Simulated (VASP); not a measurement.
# CuPd (R-3m) in VASP: notebook

Runs on CuPd. Level: PBEsol. Tasks: electric field gradients.

Everything below comes from runs of VASP 6.6.1. Logs are shortened: lines on timing, memory, paths and dates and some standing lists are left out, and cuts for length are marked.

### Step 1. The cell of the first run

Symmetry: R-3m, No. 166, trigonal system. Conventional cell: a = 4.205 Å, b = 4.205 Å, c = 5.227 Å, α = 90.00°, β = 90.00°, γ = 120.00°. Cu (site symmetry -3m) has 8 Pd at 2.58 to 2.61 Å and 6 Cu at 2.99 Å within 3.4 Å. Pd (site symmetry -3m) has 8 Cu at 2.58 to 2.61 Å and 6 Pd at 2.99 Å within 3.4 Å.

### Step 2. Electric field gradients, PBEsol (equal xy, yz and zx shear strains of +1 %)

Input file INCAR:

```
ALGO = Normal
EDIFF = 1E-8
ENCUT = 520
GGA = PS
ISIF = 2
ISMEAR = -1
LASPH = True
LCHARG = False
LEFG = True
LREAL = False
LWAVE = False
NBANDS = 18
NELM = 60
PREC = Accurate
SIGMA = 0.05
```

Input file KPOINTS:

```
k-points
0
Gamma
  14 14 14
```

Input file POSCAR:

```
CuPd
1.0
    2.9880000000      0.0149400000      0.0149400000
    0.0149400000      2.9880000000      0.0149400000
    0.0149400000      0.0149400000      2.9880000000
Cu Pd
1 1
Direct
    0.0000000000      0.0000000000      0.0000000000
    0.5000000000      0.5000000000      0.5000000000
```

Potentials or basis: VASP PAW PBE potentials, release 64 (Cu, Pd).

Launch:

```
> cat potpaw_PBE.64/Cu/POTCAR potpaw_PBE.64/Pd/POTCAR > POTCAR
> mpirun -np 1 vasp_std > vasp.out
```

OUTCAR:

```text
EDIFF = 1E-8
   ENCUT = 520
   GGA = PS
   ISIF = 2
   ISMEAR = -1
   LASPH = True
   LREAL = False
   NELM = 60
   PREC = Accurate

 ion  position               nearest neighbor table
   1  0.000  0.000  0.000-   2 2.58   2 2.58   2 2.58   2 2.58   2 2.58   2 2.58   2 2.61   2 2.61

   2  0.500  0.500  0.500-   1 2.58   1 2.58   1 2.58   1 2.58   1 2.58   1 2.58   1 2.61   1 2.61

  LATTYP: Found a trigonal (rhomboedric) cell.
 ALAT       =     2.9880746991
 COS(alpha) =     0.0100244988

  Lattice vectors:

 A1 = (   2.9880000000,   0.0149400000,   0.0149400000)
 A2 = (   0.0149400000,   2.9880000000,   0.0149400000)
 A3 = (   0.0149400000,   0.0149400000,   2.9880000000)

Analysis of symmetry for initial positions (statically):
=====================================================================
 Subroutine PRICEL returns:
 Original cell was already a primitive cell.

 Routine SETGRP: Setting up the symmetry group for a
 trigonal (rhombohedral) supercell.

 Subroutine GETGRP returns: Found 12 space group operations
 (whereof 12 operations were pure point group operations)
 out of a pool of 12 trial point group operations.

The static configuration has the point symmetry D_3d.

Analysis of symmetry for dynamics (positions and initial velocities):
=====================================================================
 Subroutine PRICEL returns:
 Original cell was already a primitive cell.

 Routine SETGRP: Setting up the symmetry group for a
 trigonal (rhombohedral) supercell.

 Subroutine GETGRP returns: Found 12 space group operations
 (whereof 12 operations were pure point group operations)
 out of a pool of 12 trial point group operations.

The dynamic configuration has the point symmetry D_3d.

 Subroutine INISYM returns: Found 12 space group operations
 (whereof 12 operations are pure point group operations),
 and found     1 'primitive' translations

----------------------------------------------------------------------------------------

                                     Primitive cell

  volume of cell :      26.6753

  direct lattice vectors                    reciprocal lattice vectors
     2.988000000  0.014940000  0.014940000     0.334688673 -0.001665118 -0.001665118
     0.014940000  2.988000000  0.014940000    -0.001665118  0.334688673 -0.001665118
     0.014940000  0.014940000  2.988000000    -0.001665118 -0.001665118  0.334688673

  length of vectors
     2.988074699  2.988074699  2.988074699     0.334696957  0.334696957  0.334696957

  position of ions in fractional coordinates (direct lattice)
     0.000000000  0.000000000  0.000000000
     0.500000000  0.500000000  0.500000000

  ion indices of the primitive-cell ions
   primitive index   ion index
                 1           1
                 2           2

----------------------------------------------------------------------------------------

 KPOINTS: k-points

Automatic generation of k-mesh.
 Grid dimensions read from file:
 generate k-points for:   14   14   14

 Generating k-lattice:

  Cartesian coordinates                     Fractional coordinates (reciprocal lattice)
     0.023906334 -0.000118937 -0.000118937     0.071428571 -0.000000000 -0.000000000
    -0.000118937  0.023906334 -0.000118937    -0.000000000  0.071428571 -0.000000000
    -0.000118937 -0.000118937  0.023906334    -0.000000000 -0.000000000  0.071428571

  Length of vectors
     0.023906925  0.023906925  0.023906925

  Shift w.r.t. Gamma in fractional coordinates (k-lattice)
     0.000000000  0.000000000  0.000000000

 Subroutine IBZKPT returns following result:
 ===========================================

 Found    288 irreducible k-points:

 Following reciprocal coordinates:
            Coordinates               Weight
  0.000000  0.000000  0.000000      1.000000
  0.071429 -0.000000  0.000000      6.000000
  0.142857  0.000000 -0.000000      6.000000
  0.214286  0.000000  0.000000      6.000000
  0.285714  0.000000  0.000000      6.000000
  0.357143  0.000000  0.000000      6.000000
[... 16 lines left out ...]
  0.214286  0.142857  0.000000     12.000000
  0.285714  0.142857  0.000000     12.000000
 [... further k-points ...]
   k-points           NKPTS =    288   k-points in BZ     NKDIM =    288   number of bands    NBANDS=     18
   number of dos      NEDOS =    301   number of ions     NIONS =      2
   total plane-waves  NPLWV =  13824
   dimension x,y,z NGX =    24 NGY =   24 NGZ =   24
   dimension x,y,z NGXF=    48 NGYF=   48 NGZF=   48
   ions per type =               1   1
   NGX,Y,Z   is equivalent  to a cutoff of  13.35, 13.35, 13.35 a.u.
   NGXF,Y,Z  is equivalent  to a cutoff of  26.71, 26.71, 26.71 a.u.
 SYSTEM =  unknown system
   PREC   = accura    normal or accurate (medium, high low for compatibility)
   ISTART =      0    job   : 0-new  1-cont  2-samecut
   ICHARG =      2    charge: 1-file 2-atom 10-const
   ISPIN  =      1    spin polarized calculation?
   LNONCOLLINEAR =      F non collinear calculations
   LSORBIT =      F    spin-orbit coupling
   LASPH  =      T    aspherical Exc in radial PAW
   ENCUT  =  520.0 eV  38.22 Ry    6.18 a.u.   5.56  5.56  5.56*2*pi/ulx,y,z
   NELM   =     60;   NELMIN=  2; NELMDL= -5     # of ELM steps
   EDIFF  = 0.1E-07   stopping-criterion for ELM
   LREAL  =      F    real-space projection
   EDIFFG = 0.1E-06   stopping-criterion for IOM
   NSW    =      0    number of steps for IOM
   IBRION =     -1    ionic relax: 0-MD 1-quasi-New 2-CG
   NFREE  =      0    steps in history (QN), initial steepest desc. (CG)
   ISIF   =      2    stress and relaxation
   ISYM   =      2    0-nonsym 1-usesym 2-fastsym
   POTIM  = 0.5000    time-step for ionic-motion
   TEBEG  =    0.0;   TEEND  =   0.0 temperature during run
   PSTRESS=    0.0 pullay stress
   NELECT =      21.0000    total number of electrons
   NUPDOWN=      -1.0000    fix difference up-down
   EMIN   =  10.00;   EMAX   =-10.00  energy-range for DOS
   EFERMI =   0.00;   METHOD = LEGACY
   ISMEAR =    -1;   SIGMA  =   0.05  broadening in eV -4-tet -1-fermi 0-gaus
   EFERMI_NEDOS =   21; number of points for ismear=-14 and -15
   IALGO  =     38    algorithm
   IMIX   =      4    mixing-type and parameters
     AMIX     =   0.40;   BMIX     =  1.00
     AMIX_MAG =   1.60;   BMIX_MAG =  1.00
  volume/ion in A,a.u.               =      13.34        90.01
  Fermi-wavevector in a.u.,A,eV,Ry     =   1.511628  2.856562 31.089559  2.285018
  Thomas-Fermi vector in A             =   2.621660
   LORBIT       =      0    0 simple, 1 ext, 2 COOP (PROOUT), +10 PAW based schemes
   GGA     = PS    functional components
   LHFCALC =     F    Hartree Fock is set to
   AEXX    =    0.0000 exact exchange contribution
   IVDW    =     0    specifies the selected vdW correction
   LEPSILON=     F    determine dielectric tensor
   LRPA    =     F    only Hartree local field effects (RPA)
 non-spin polarized calculation
  energy-cutoff  :      520.00
  volume of cell :       26.68
 maximum number of plane-waves:       742
 NGX is ok and might be reduce to    24
   NGX = 11   NGY = 11   NGZ = 11

 number of electron      21.0000023 magnetization

 Free energy of the ion-electron system (eV)
  ---------------------------------------------------
  ext. energy  EPLUGINS =         0.00000000
  ---------------------------------------------------
  free energy    TOTEN  =       -10.48828075 eV

  energy without entropy =      -10.47548051  energy(sigma->0) =      -10.48188063

 E-fermi :   8.1684     XC(G=0): -13.1285

 val. band max:        8.1643012140   @ k =   0.4286   0.3571   0.0000
 cond. band min:       8.1700720505   @ k =   0.2857   0.2857   0.2143
 fundamental gap:      0.0057708365
 Fermi energy:         8.1684437119

 k-point     1 :       0.0000    0.0000    0.0000
  band No.  band energies     occupation
      1       0.3725      2.00000
      2       3.6688      2.00000
      3       3.6688      2.00000
      4       5.7081      2.00000
      5       5.7081      2.00000
      6       5.8411      2.00000
[... 10 lines left out ...]
     17      25.1117      0.00000
     18      30.1010      0.00000
[... 463 lines left out ...]
 k-point    24 :       0.2857    0.1429    0.0000
  band No.  band energies     occupation
      1       2.1241      2.00000
      2       4.2405      2.00000
      3       4.5183      2.00000
      4       5.4276      2.00000
      5       5.6877      2.00000
      6       6.4181      2.00000
[... 10 lines left out ...]
     17      27.0044      0.00000
     18      28.4784      0.00000

 [... further k-points ...]

------------------------ aborting loop because EDIFF is reached ----------------------------------------

  FORCE on cell =-STRESS in cart. coord.  units (eV):
  Direction    XX          YY          ZZ          XY          YZ          ZX
  --------------------------------------------------------------------------------------
  -------------------------------------------------------------------------------------
  Total       -0.7199157     -0.7199157     -0.7199157     -0.1502235     -0.1502235     -0.1502235
  in kB      -43.2397231    -43.2397231    -43.2397231     -9.0227516     -9.0227516     -9.0227516
  external PRESSURE =     -43.2397231 kB  Pullay stress =       0.0000000 kB

 VOLUME and BASIS-vectors are now :
 -----------------------------------------------------------------------------
  energy-cutoff  :      520.00
  volume of cell :       26.68
      direct lattice vectors                 reciprocal lattice vectors
     2.988000000  0.014940000  0.014940000     0.334688673 -0.001665118 -0.001665118
     0.014940000  2.988000000  0.014940000    -0.001665118  0.334688673 -0.001665118
     0.014940000  0.014940000  2.988000000    -0.001665118 -0.001665118  0.334688673

 POSITION                                       TOTAL-FORCE (eV/Angst)
 -----------------------------------------------------------------------------------
      0.00000      0.00000      0.00000        -0.000000      0.000000      0.000000
      1.50894      1.50894      1.50894         0.000000     -0.000000      0.000000
 -----------------------------------------------------------------------------------
    total drift:                                0.000000      0.000000     -0.000000

  FREE ENERGIE OF THE ION-ELECTRON SYSTEM (eV)
  ---------------------------------------------------
  free  energy   TOTEN  =       -10.4882807496 eV

  energy  without entropy=      -10.4754805073  energy(sigma->0) =      -10.48188063

 Electric field gradients (V/A^2)
---------------------------------------------------------------------
 ion       V_xx      V_yy      V_zz      V_xy      V_xz      V_yz
---------------------------------------------------------------------
   1      -0.000     0.000     0.000    -0.040    -0.040    -0.040
   2       0.000     0.000    -0.000     0.588     0.588     0.588
---------------------------------------------------------------------

 Electric field gradients after diagonalization (V/A^2)
 (convention: |V_zz| > |V_xx| > |V_yy|)
----------------------------------------------------------------------
 ion       V_xx      V_yy      V_zz     asymmetry (V_yy - V_xx)/ V_zz
----------------------------------------------------------------------
   1       0.040     0.040    -0.079       0.000
   2      -0.588    -0.588     1.177       0.000
----------------------------------------------------------------------

           NMR quadrupolar parameters

 Cq : quadrupolar parameter    Cq=e*Q*V_zz/h
 eta: asymmetry parameters     (V_yy - V_xx)/ V_zz
 Q  : nuclear electric quadrupole moment in mb (millibarn)
----------------------------------------------------------------------
 ion       Cq(MHz)       eta       Q (mb)
----------------------------------------------------------------------
   1      -0.000       0.000       1.000
   2       0.003       0.000       1.000
----------------------------------------------------------------------
```

Run time: 71 s. Hardware: 1 thread of Intel Xeon Platinum 8259CL at 2.50GHz (Skylake/Cascade Lake), shared host; peak memory 0.26 GiB.

Results:

| Item | Value |
| --- | --- |
| Free energy | -10.4883 eV |
| Pressure | -4.3 GPa |

Stress tensor (GPa, compression positive):
```
-4.32 -0.90 -0.90
-0.90 -4.32 -0.90
-0.90 -0.90 -4.32
```

Levels at points of the mesh, in eV from the Fermi level:
```
           k point  band 8  band 9  band 10  band 11  band 12  band 13  band 14  band 15
(0.00, 0.00, 0.00)   -1.09   -0.18    -0.09    -0.09     8.91     8.91     8.94    16.00
(0.50, 0.00, 0.00)   -1.94   -1.59    -0.99    -0.60     1.12    14.60    15.86    15.87
(0.50, 0.50, 0.00)   -0.23    0.01     0.05     0.75     0.90     6.70     6.94    15.44
(0.50, 0.50, 0.50)   -1.22   -0.17    -0.17     6.37     7.77     7.98     7.98     9.16
```

Electric field gradients, principal values (V/Å²):
```tsv
atom	least	middle	greatest (by size)
1 Cu	0.040	0.040	-0.079
2 Pd	-0.588	-0.588	1.177
```

Caveat: the cell differs from its parent crystal (equal xy, yz and zx shear strains of +1 %); without QUAD_EFG the Cq values of the log hold for a quadrupole moment of 1 mb, not for the nuclei; the PAW data sets were made with another functional, which shifts forces and pressure a little.

(Part 1 of 2 ends here.)
